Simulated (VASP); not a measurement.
# Ca5Mg (P3m1) in VASP: a series of runs

Runs on Ca5Mg. Level: PBEsol. Tasks: single point.

Program: VASP 6.6.1. These are calculated values, not measurements. Logs are shortened: lines on timing, memory, paths and dates and some standing lists are left out, and cuts for length are marked.

## 1. The cell of the first run

The structure is trigonal, space group P3m1 (No. 156). Conventional cell: a = 4.020 Å, b = 4.020 Å, c = 19.345 Å, α = 90.00°, β = 90.00°, γ = 120.00°. Within 5.0 Å of Ca (site symmetry 3m) lie 3 Mg at 3.79 Å and 9 Ca at 4.02 to 4.12 Å. Ca (site symmetry 3m) has 12 Ca at 4.02 to 4.12 Å within 5.3 Å. Ca (site symmetry 3m) has 12 Ca at 4.02 to 4.23 Å within 5.3 Å. Within 5.3 Å of Ca (site symmetry 3m) lie 12 Ca at 4.02 to 4.23 Å. Ca (site symmetry 3m) has 3 Mg at 3.59 Å and 9 Ca at 4.02 to 4.10 Å within 4.7 Å. Within 4.7 Å of Mg (site symmetry 3m) lie 6 Ca at 3.59 to 3.79 Å and 6 Mg at 4.02 Å.

## 2. Single point, PBEsol (strained and its atoms moved)

File INCAR:

```
PREC     = Accurate       # precision mode
ENCUT    = 520            # plane-wave cutoff, eV
EDIFF    = 1E-6           # SCF threshold, eV
ISMEAR   = 0              # smearing method
SIGMA    = 0.1            # smearing width, eV
LREAL    = False          # projectors in reciprocal space
LASPH    = True           # aspherical terms in the spheres
NELM     = 60             # most SCF steps
ALGO     = Fast           # electronic algorithm
ISIF     = 2              # what is computed and relaxed
LWAVE    = False          # write WAVECAR
LCHARG   = False          # write CHGCAR
GGA      = PS             # functional
NBANDS   = 35             # bands
```

File KPOINTS:

```
regular mesh
0
Gamma
  9 9 2
```

File POSCAR:

```
Ca5Mg
1.0
    4.0202344802      0.0000000000      0.0000000000
   -2.0101172401      3.4816251891      0.0000000000
    0.0000000000      0.0000000000     19.3450213837
Ca Mg
5 1
Direct
    0.6666666700      0.3333333300      0.8501555493
    0.0000000000      0.0000000000      0.6739208460
    0.6666666700      0.3333333300      0.5038995345
    0.0000000000      0.0000000000      0.3208741077
    0.6666666700      0.3333333300      0.1462556252
    0.0000000000      0.0000000000      0.0048943372
```

Potentials or basis: VASP PAW PBE potentials, release 64 (Ca_sv, Mg).

On the command line:

```bash
$ cat potpaw_PBE.64/Ca_sv/POTCAR potpaw_PBE.64/Mg/POTCAR > POTCAR
$ mpirun -np 1 vasp_std > vasp.out
```

OUTCAR:

```text
PREC = Accurate
   ENCUT = 520
   EDIFF = 1E-6
   ISMEAR = 0
   LREAL = False
   LASPH = True
   NELM = 60
   ISIF = 2
   GGA = PS

 ion  position               nearest neighbor table
   1  0.667  0.333  0.850-
   2  0.000  0.000  0.674-
   3  0.667  0.333  0.504-
   4  0.000  0.000  0.321-
   5  0.667  0.333  0.146-
   6  0.000  0.000  0.005-

  LATTYP: Found a hexagonal cell.
 ALAT       =     4.0202344802
 C/A-ratio  =     4.8119137028

  Lattice vectors:

 A1 = (   4.0202344802,   0.0000000000,   0.0000000000)
 A2 = (  -2.0101172401,   3.4816251891,   0.0000000000)
 A3 = (   0.0000000000,   0.0000000000,  19.3450213837)

Analysis of symmetry for initial positions (statically):
=====================================================================
 Subroutine PRICEL returns:
 Original cell was already a primitive cell.

 Routine SETGRP: Setting up the symmetry group for a
 hexagonal supercell.

 Subroutine GETGRP returns: Found  6 space group operations
 (whereof  6 operations were pure point group operations)
 out of a pool of 24 trial point group operations.

The static configuration has the point symmetry C_3v.

Analysis of symmetry for dynamics (positions and initial velocities):
=====================================================================
 Subroutine PRICEL returns:
 Original cell was already a primitive cell.

 Routine SETGRP: Setting up the symmetry group for a
 hexagonal supercell.

 Subroutine GETGRP returns: Found  6 space group operations
 (whereof  6 operations were pure point group operations)
 out of a pool of 24 trial point group operations.

The dynamic configuration has the point symmetry C_3v.

 Subroutine INISYM returns: Found  6 space group operations
 (whereof  6 operations are pure point group operations),
 and found     1 'primitive' translations

----------------------------------------------------------------------------------------

                                     Primitive cell

  volume of cell :     270.7713

[... 91 lines left out ...]
   LSORBIT =      F    spin-orbit coupling
   LASPH  =      T    aspherical Exc in radial PAW
   ENCUT  =  520.0 eV  38.22 Ry    6.18 a.u.   7.47  7.47 35.97*2*pi/ulx,y,z
   NELM   =     60;   NELMIN=  2; NELMDL= -5     # of ELM steps
   EDIFF  = 0.1E-05   stopping-criterion for ELM
   LREAL  =      F    real-space projection
   EDIFFG = 0.1E-04   stopping-criterion for IOM
   NSW    =      0    number of steps for IOM
   IBRION =     -1    ionic relax: 0-MD 1-quasi-New 2-CG
   NFREE  =      0    steps in history (QN), initial steepest desc. (CG)
   ISIF   =      2    stress and relaxation
   ISYM   =      2    0-nonsym 1-usesym 2-fastsym
   POTIM  = 0.5000    time-step for ionic-motion
   TEBEG  =    0.0;   TEEND  =   0.0 temperature during run
   PSTRESS=    0.0 pullay stress
   NELECT =      52.0000    total number of electrons
   NUPDOWN=      -1.0000    fix difference up-down
   EMIN   =  10.00;   EMAX   =-10.00  energy-range for DOS
   EFERMI =   0.00;   METHOD = LEGACY
   ISMEAR =     0;   SIGMA  =   0.10  broadening in eV -4-tet -1-fermi 0-gaus
   EFERMI_NEDOS =   21; number of points for ismear=-14 and -15
   IALGO  =     68    algorithm
   IMIX   =      4    mixing-type and parameters
     AMIX     =   0.40;   BMIX     =  1.00
     AMIX_MAG =   1.60;   BMIX_MAG =  1.00
  volume/ion in A,a.u.               =      45.13       304.54
  Fermi-wavevector in a.u.,A,eV,Ry     =   0.944514  1.784873 12.137849  0.892107
  Thomas-Fermi vector in A             =   2.072326
   LORBIT       =      0    0 simple, 1 ext, 2 COOP (PROOUT), +10 PAW based schemes
   GGA     = PS    functional components
   LHFCALC =     F    Hartree Fock is set to
   AEXX    =    0.0000 exact exchange contribution
   IVDW    =     0    specifies the selected vdW correction
   LEPSILON=     F    determine dielectric tensor
   LRPA    =     F    only Hartree local field effects (RPA)
 non-spin polarized calculation
 RMM-DIIS sequential band-by-band and
 Gauss-broadening in eV      SIGMA  =   0.10
  energy-cutoff  :      520.00
  volume of cell :      270.77
 maximum number of plane-waves:      7338
 NGX is ok and might be reduce to    30
   NGX = 15   NGY = 15   NGZ = 71

 number of electron      52.0000013 magnetization

 Free energy of the ion-electron system (eV)
  ---------------------------------------------------
  ext. energy  EPLUGINS =         0.00000000
  ---------------------------------------------------
  free energy    TOTEN  =       -11.84015252 eV

  energy without entropy =      -11.79576820  energy(sigma->0) =      -11.81796036

 E-fermi :   1.3961     XC(G=0):  -7.4387

 val. band max:        1.3934019511   @ k =   0.3333   0.1111   0.0000
 cond. band min:       1.4003583065   @ k =   0.3333   0.3333   0.0000
 fundamental gap:      0.0069563554
 Fermi energy:         1.3961055108

 k-point     1 :       0.0000    0.0000    0.0000
  band No.  band energies     occupation
      1     -40.8131      2.00000
      2     -40.7619      2.00000
      3     -40.7284      2.00000
      4     -40.7122      2.00000
      5     -40.5884      2.00000
      6     -21.8619      2.00000
[... 901 lines left out ...]
     34       2.4819      0.00000
     35       2.5211      0.00000

------------------------ aborting loop because EDIFF is reached ----------------------------------------

  FORCE on cell =-STRESS in cart. coord.  units (eV):
  Direction    XX          YY          ZZ          XY          YZ          ZX
  --------------------------------------------------------------------------------------
  -------------------------------------------------------------------------------------
  Total       -3.9021297     -3.9021297     -4.7733239     -0.0000000      0.0000000      0.0000000
  in kB      -23.0892417    -23.0892417    -28.2441738     -0.0000000      0.0000000      0.0000000
  external PRESSURE =     -24.8075524 kB  Pullay stress =       0.0000000 kB

 VOLUME and BASIS-vectors are now :
 -----------------------------------------------------------------------------
  energy-cutoff  :      520.00
  volume of cell :      270.77
      direct lattice vectors                 reciprocal lattice vectors
     4.020234480  0.000000000  0.000000000     0.248741710  0.143611093  0.000000000
    -2.010117240  3.481625189  0.000000000     0.000000000  0.287222187  0.000000000
     0.000000000  0.000000000 19.345021384     0.000000000  0.000000000  0.051692887

 POSITION                                       TOTAL-FORCE (eV/Angst)
 -----------------------------------------------------------------------------------
      2.01012      1.16054     16.44628         0.000000      0.000000      0.129385
      0.00000      0.00000     13.03701        -0.000000     -0.000000      0.058767
      2.01012      1.16054      9.74795         0.000000     -0.000000     -0.112571
      0.00000      0.00000      6.20732        -0.000000     -0.000000      0.075987
      2.01012      1.16054      2.82932        -0.000000      0.000000      0.004626
      0.00000      0.00000      0.09468        -0.000000     -0.000000     -0.156194
 -----------------------------------------------------------------------------------
    total drift:                               -0.000056      0.000032     -0.000311

  FREE ENERGIE OF THE ION-ELECTRON SYSTEM (eV)
  ---------------------------------------------------
  free  energy   TOTEN  =       -11.8401525246 eV

  energy  without entropy=      -11.7957682047  energy(sigma->0) =      -11.81796036
```

OSZICAR:

```text
N       E                     dE             d eps       ncg     rms          rms(c)
DAV:   1     0.485955026769E+03    0.48596E+03   -0.24830E+04  1776   0.130E+03
DAV:   2     0.212532572668E+02   -0.46470E+03   -0.45824E+03  1736   0.396E+02
DAV:   3    -0.773274694237E+01   -0.28986E+02   -0.28399E+02  2732   0.699E+01
[... 13 lines left out ...]
RMM:  17    -0.118401448213E+02   -0.69014E-05   -0.65361E-05  2368   0.159E-02    0.865E-04
RMM:  18    -0.118401482925E+02   -0.34712E-05   -0.33649E-05  2149   0.120E-02    0.576E-04
RMM:  19    -0.118401505091E+02   -0.22166E-05   -0.21748E-05  1904   0.887E-03    0.422E-04
RMM:  20    -0.118401516663E+02   -0.11572E-05   -0.12258E-05  1733   0.705E-03    0.329E-04
RMM:  21    -0.118401525246E+02   -0.85830E-06   -0.83691E-06  1615   0.553E-03
   1 F= -.11840153E+02 E0= -.11817960E+02  d E =-.443843E-01
```

Wall time 14 min (1 thread of Intel Xeon 8259CL, shared host); peak memory 0.46 GiB.

What came out:

```
Free energy            : -11.8402 eV
Pressure               : -2.5 GPa
Largest force          : 0.156 eV/Å
Band gap on the k mesh : zero (bands 26 and 27 overlap by 0.52 eV)
```

Forces on the atoms (eV/Å):
```
Ca   0.000  0.000  0.129
Ca   0.000  0.000  0.059
Ca   0.000  0.000 -0.113
Ca   0.000  0.000  0.076
Ca   0.000  0.000  0.005
Mg   0.000  0.000 -0.156
```

Stress tensor (GPa, compression positive):
```
-2.31  0.00  0.00
 0.00 -2.31  0.00
 0.00  0.00 -2.82
```

Caveat: the cell differs from its parent crystal (strained and its atoms moved); the PAW data sets were made with another functional, which shifts forces and pressure a little.

(Continued in part 2 of 2.)
